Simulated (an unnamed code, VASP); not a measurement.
# Cross-check of SnPHO3 between VASP and the unnamed code, part 2 of 2

Wanted: the spread between two codes on one cell, functional and k mesh. The cell is taken from a series of runs on this material, whose earlier steps may have relaxed, scaled, displaced or heated it; both programs get it as it stands. Other levels of theory on this material are compared in a session of their own.

VASP 6.6.1 and the unnamed code.

So far. Step 2 (VASP: single point, PBE): The run ends at a pressure of 1.46 GPa, with forces up to 0.091 eV/Å.

## 3. The unnamed code: single point, PBE

Level of this step: the unnamed code beside VASP: Kohn-Sham DFT, plane waves, PBE (unnamed code).

The unnamed code runs on its PAW soft_1 files.

The same cell, functional, mesh and smearing now go to the unnamed code, which takes its cutoff from its data sets.

Contents of input.yaml:

```yaml
crystal:
  lattice:
    - [3.53785, -6.1734, 0.0]
    - [3.53785, 6.1734, 0.0]
    - [-2.4064519505, 0.0, 4.0161146174]
  atoms:
    - { symbol: Sn, position: [0.0346348397, 0.7576168482, 0.9413116492] }
    - { symbol: Sn, position: [0.7576168482, 0.0346348397, 0.4413116492] }
    - { symbol: H, position: [0.4125363365, 0.3019608886, 0.896928282] }
    - { symbol: H, position: [0.3019608886, 0.4125363365, 0.396928282] }
    - { symbol: P, position: [0.6386177545, 0.3656956079, 0.108934328] }
    - { symbol: P, position: [0.3656956079, 0.6386177545, 0.608934328] }
    - { symbol: O, position: [0.762687513, 0.6070401173, 0.4190579079] }
    - { symbol: O, position: [0.6070401173, 0.762687513, 0.9190579079] }
    - { symbol: O, position: [0.5656347291, 0.1431609431, 0.173991049] }
    - { symbol: O, position: [0.1431609431, 0.5656347291, 0.673991049] }
    - { symbol: O, position: [0.7922713772, 0.3988630448, 0.916646784] }
    - { symbol: O, position: [0.3988630448, 0.7922713772, 0.416646784] }
kpoints:
  mp_grid: { grid: [4, 4, 6] }
  band_path:
    path:
      - [[0.0, 0.0, 0.0], [0.0, 0.0, -0.5], [-0.48091929, 0.48091929, -0.5]]
      - [[0.48091929, 0.51908071, -0.5], [0.5, 0.5, -0.5], [0.0, 0.0, 0.0], [-0.5, 0.5, 0.0]]
      - [[0.0, 0.5, -0.5], [0.0, 0.0, 0.0], [0.0, 0.5, 0.0]]
    npoints: 10
hamiltonian:
  xc: pbe
  pseudopotentials: { kind: paw, paw: { folder: soft_1 } }
scf:
  occupations: { method: fermi_dirac, width: 0.02 }
  n_extra_bands: 8
output:
  eigenvalues: true
  forces: true
  stress: true
  write_density: true
  write_potential: true
  elf: true
  volumetric_format: npy
```

Run with:

```sh
$ dft run input.yaml --threads 2 --pin off --max-ram 92160MiB --backend cuda --events-out ev --progress --plain --runs-dir out --devices 1 --max-vram 13GiB
```

Numbers of over 12 decimals in the logs are rounded to 6 here.

The program printed:

```text
scf.n_extra_bands = 8 over 38 filled bands (N_el = 76.0): the run solves 46 bands
GPUs: using 1 of 1 available (devices: 1).
Engine: dft, x86_64-unknown-linux-gnu
Pseudopotentials: kind: paw
Pseudopotential: Sn, paw, valence charge 14, recommended cutoff 420 eV (normal), soft_1/Sn.paw
Pseudopotential: H, paw, valence charge 1, recommended cutoff 420 eV (normal), soft_1/H.paw
Pseudopotential: P, paw, valence charge 5, recommended cutoff 420 eV (normal), soft_1/P.paw
Pseudopotential: O, paw, valence charge 6, recommended cutoff 420 eV (normal), soft_1/O.paw
Functional definition: PBE
  parameter kappa = 0.804
  parameter beta = 0.066725
  exchange = pbe_x(kappa = kappa, mu = beta*pi^2/3)
  correlation = pbe_c(beta = beta)
device memory: the entry about to start is reckoned to put 2.8 GiB on a device that reports 53.0 GiB free (of which the cap on the GPU budget leaves the run 13.0 GiB)
GPU FFT provider: cuFFT
GPU libraries: cuBLAS 13.8.2, cuFFT 12.4.0, cuSOLVER 12.3.4
Crystal: 12 atoms, lattice volume = 175.428 Å³
Basis set: ecut = 420 eV, 3423 PW (Γ), exchange–correlation on 96×96×64 points (8 copies of the dense FFT grid, shifted against one another)
Bands: 46, of which v1, the nominal top of the filled ones, is band 38 counted from 1 (37 counted from 0)
Symmetry: 2 space group operations
Space group: Cc (ITA 9), of the structure as read, at distance tolerance 5.6e-5 Å
k-points: 34 of 96 (time reversal used)
Non-local potential: Sn, projectors of the file, l = 0: 2, l = 1: 2, l = 2: 2, l = 3: 1
Non-local potential: H, projectors of the file, l = 0: 2, l = 1: 1
Non-local potential: P, projectors of the file, l = 0: 2, l = 1: 2, l = 2: 1
Non-local potential: O, projectors of the file, l = 0: 2, l = 1: 2, l = 2: 1
PAW form: soft (Blöchl's): semilocal exchange-correlation on the pseudo side does not see the compensation charge
PAW one-centre angular grid: Sn, 590 points (default); XC on 64 Gauss nodes
PAW one-centre angular grid: H, 110 points (default); XC on 64 Gauss nodes
PAW one-centre angular grid: P, 110 points (default); XC on 64 Gauss nodes
PAW one-centre angular grid: O, 110 points (default); XC on 64 Gauss nodes
Initial density: superposition of atomic densities (chi_scale 0.1, normalization cell, long waves kept (reshape's long-wave potential 0.29 eV rms))
Initial wavefunctions: pseudopotential atomic-orbital guess
GPU buffer pool allocated for 73728 grid points (all kernels)
GPU transforms: local potential and band sums: pruned to the plane-wave sphere, on 48×48×32
Functional: x = pbe(κ = 0.804, μ = 0.219515), c = pbe(β = 0.066725)
SCF iter   1: F=—  HF=-17002.344532 eV  |F-HF|=—  |Δ(HF+E_count)|=         —  Δρ=7.81e-2  dr2=9.57e0  ethr=3.10e-3  ⟨swp⟩=8.8  Hψ=7525  notcnv=0
preconditioner: auto → Resta (q_TF=auto, 2.373 Å⁻¹)  ε∞=3.1  [insulator: Δε(μ)=3.884 eV  Ē_g=16.883 eV  σ=0.020 eV  W_gap=1.00  n_scr=42 (ndim 8)  ℏωp=24.4 eV  f_vac=0.044  D(μ)=0.00/eV (n_scr^D=0)  ε∞_Penn≈3.1]
SCF iter   2: F=—  HF=-16999.977103 eV  |F-HF|=—  |Δ(HF+E_count)|=    2.37e0  Δρ=3.64e-2  dr2=1.74e0  ethr=3.10e-3  ⟨swp⟩=3.0  Hψ=3532  notcnv=0  defer=70
SCF iter   3: F=—  HF=-16999.618343 eV  |F-HF|=—  |Δ(HF+E_count)|=   3.59e-1  Δρ=1.47e-2  dr2=3.55e-1  ethr=2.29e-3  ⟨swp⟩=3.7  Hψ=3282  notcnv=0  defer=70
SCF iter   4: F=—  HF=-16999.559104 eV  |F-HF|=—  |Δ(HF+E_count)|=   5.92e-2  Δρ=3.46e-3  dr2=1.87e-2  ethr=4.68e-4  ⟨swp⟩=2.4  Hψ=2678  notcnv=0  defer=71
SCF iter   5: F=—  HF=-16999.566811 eV  |F-HF|=—  |Δ(HF+E_count)|=   7.71e-3  Δρ=9.91e-4  dr2=1.73e-3  ethr=2.46e-5  ⟨swp⟩=3.0  Hψ=2640  notcnv=0  defer=71
SCF iter   6: F=—  HF=-16999.568903 eV  |F-HF|=—  |Δ(HF+E_count)|=   2.09e-3  Δρ=8.59e-4  dr2=1.11e-3  ethr=2.27e-6  ⟨swp⟩=2.7  Hψ=2640  notcnv=0  defer=71
SCF iter   7: F=—  HF=-16999.568961 eV  |F-HF|=—  |Δ(HF+E_count)|=   5.80e-5  Δρ=1.98e-4  dr2=6.13e-5  ethr=1.46e-6  ⟨swp⟩=2.1  Hψ=2363  notcnv=0  defer=71
SCF iter   8: F=—  HF=-16999.569067 eV  |F-HF|=—  |Δ(HF+E_count)|=   1.05e-4  Δρ=3.93e-5  dr2=3.34e-6  ethr=8.06e-8  ⟨swp⟩=2.9  Hψ=2313  notcnv=0  defer=71
SCF iter   9: F=—  HF=-16999.569075 eV  |F-HF|=—  |Δ(HF+E_count)|=   8.65e-6  Δρ=1.77e-5  dr2=4.98e-7  ethr=4.40e-9  ⟨swp⟩=2.9  Hψ=2778  notcnv=0  defer=71
SCF iter  10: F=—  HF=-16999.569076 eV  |F-HF|=—  |Δ(HF+E_count)|=   3.24e-7  Δρ=1.33e-5  dr2=2.44e-7  ethr=1.32e-10  ⟨swp⟩=23.1  Hψ=14854  notcnv=0
SCF iter  11: F=-16999.569076 eV  HF=-16999.569076 eV  |F-HF|=3.92e-9  |Δ(HF+E_count)|=   6.74e-9  Δρ=2.71e-6  dr2=1.23e-8  ethr=1.32e-10  ⟨swp⟩=12.1  Hψ=13838  notcnv=0
SCF 1 converged in 11 iterations: F = -16999.569076 eV  dr2 = 1.23e-8
  greatest PAW one-centre occupation: 0.993 electrons in one spin orbital (limit 2), on the Sn atom at site 0 (counted from 0), in its partial waves of l = 2
device memory: the entry about to start is reckoned to put 2.2 GiB on a device that reports 53.0 GiB free (of which the cap on the GPU budget leaves the run 13.0 GiB)
NSCF: frozen V_eff on 73 k-points
SCF converged after 11 iterations
Free energy (F): -16999.569076 eV
Harris-Foulkes:  -16999.569076 eV  (|F-HF|=3.92e-9)
Internal energy: -16999.569076 eV  (E = F + TS)
E sigma→0 (E₀):  -16999.569076 eV
Fermi energy:    6.336082 eV
--- Per-component energies (eV) ---
  E_band       = -466.140294
  E_kinetic    = 1532.882163
  E_local      = -6093.798844  (includes V_loc(G=0)·N_el)
  E_nonlocal   = 665.669417
  E_hartree    = 2604.362720
  E_xc         = -848.725379
  E_vxc        = -857.806132  (∫ρ·V_xc dr)
  E_paw        = -10831.569061  (= ΣΔE_a)
  E_vpaw       = -921.818178  (= ΣTr[D̂ρ^β])
  E_aug_tail   = 0.003085  (compensation charges beyond the density's cutoff)
  E_ewald      = -4028.393175
  E_smearing   = -0.000000  (= −TS)
  E_closure    = -0.000000  (closes the sum)
  Σ components = -16999.569076   (vs F -16999.569076, Δ=0.00e0)
--- Forces (eV/Å), atoms counted from 1 ---
  atom   1  Sn    -0.00125371     0.01325929     0.00222306
  atom   2  Sn    -0.00125371    -0.01325929     0.00222306
  atom   3  H     -0.00037921    -0.00208244     0.00106136
  atom   4  H     -0.00037921     0.00208244     0.00106136
  atom   5  P      0.00861541    -0.01106847    -0.01523184
  atom   6  P      0.00861541     0.01106847    -0.01523184
  atom   7  O      0.00168562    -0.00852333     0.01295042
  atom   8  O      0.00168562     0.00852333     0.01295042
  atom   9  O     -0.00266932     0.00223926    -0.00565680
  atom  10  O     -0.00266932    -0.00223926    -0.00565680
  atom  11  O     -0.00600809     0.00792195     0.00467960
  atom  12  O     -0.00600809    -0.00792195     0.00467960
  max |Σ_I F_I| component: 5.16e-5 eV/Å
--- Stress (GPa, compression-positive) ---
        2.133662       0.000000      -0.506794
        0.000000       1.353939       0.000000
       -0.506795       0.000000       1.995107
  P = ⅓ Tr σ = 1.8276 GPa (18.276 kbar)
--- Band table (eV; the first three rows and the last of 34) ---
  k-point 0: bands = [... 34 lower, 2.7981, 2.8928, 3.7138, 4.5507, 8.3247, 9.5651, 9.6374, 9.8447, ... 4 higher]
  k-point 1: bands = [... 34 lower, 2.7536, 3.0101, 3.6243, 4.4017, 8.3630, 9.3163, 9.5383, 10.1718, ... 4 higher]
  k-point 2: bands = [... 34 lower, 2.8663, 3.2672, 3.4803, 4.1099, 8.2209, 8.6018, 9.7659, 10.1503, ... 4 higher]
  k-point 33: bands = [... 34 lower, 3.1685, 3.1685, 3.7710, 3.7710, 8.2018, 8.2018, 9.5548, 9.5548, ... 4 higher]
```

The job ended after 11 s (1 × NVIDIA H100 80GB HBM3 (shared by up to 6 runs) with 2 threads of AMD EPYC 7R13 (Zen 3), shared host; peak memory 1.1 GiB).

The column dr2 measures how far the density is from self-consistency, as an energy; F and HF (Harris–Foulkes) agree once it is small.

## 4. Differences

Known differences besides the potentials themselves: the cutoff is 420 eV in the unnamed code and 600 eV in VASP. Total energies have different zeros and are not compared.

Both answers:

| quantity | unnamed code | VASP | difference |
| --- | --- | --- | --- |
| pressure (GPa) | 1.83 | 1.46 | +0.37 |
| gap on the k mesh (eV) | 3.596 | 3.579 | +0.017 |

Forces on 7 of the 12 atoms, those with the largest forces and the largest differences (eV/Å; atoms numbered as in POSCAR):

```csv
atom,"unnamed code x, y, z","VASP x, y, z"
Sn1,"-0.001, 0.013, 0.002","0.032, 0.045, 0.041"
Sn2,"-0.001, -0.013, 0.002","0.032, -0.045, 0.041"
O7,"0.002, -0.009, 0.013","-0.027, -0.040, -0.047"
O9,"-0.003, 0.002, -0.006","0.064, 0.059, -0.027"
O10,"-0.003, -0.002, -0.006","0.064, -0.059, -0.027"
O11,"-0.006, 0.008, 0.005","-0.072, 0.030, 0.033"
O12,"-0.006, -0.008, 0.005","-0.072, -0.030, 0.033"
```

The forces differ by 37 meV/Å r.m.s., where the r.m.s. force is 0.008 eV/Å in the unnamed code and 0.039 eV/Å in VASP: the atoms lie near their places of rest in the unnamed code, so a percentage would say little (all taken over all components). A gap on the mesh is an upper bound, since the band edges may lie between its points.

## 5. What came out

| Quantity | Value |
| --- | --- |
| r.m.s. force difference (single point, PBE) | 37 meV/Å |

**Reading.** The r.m.s. force difference is 37 meV/Å (single point, PBE), beyond the 12 meV/Å picked in this series as the mark of a large difference. What causes the difference of the single point, PBE pair stays open here. 3 further pairs of this series are not shown here. Such differences can come from data sets, numerical settings and the points named under the comparisons, not from the functional's error against experiment.

[Lines on the potential files, build, host, timing and source positions are cut from VASP's logs without a mark.]

[Logs are printed without paths, hosts, clocks, repeated set-up lines and the standing remarks that a program may print on its own settings, such as how far it seeks lower states.]

[Hosts, paths, dates, database ids (printed as entryN), source tags and the programs' standing remarks are cut or masked in the printed files.]

[VASP runs that did not converge can be left out without a line of their own.]
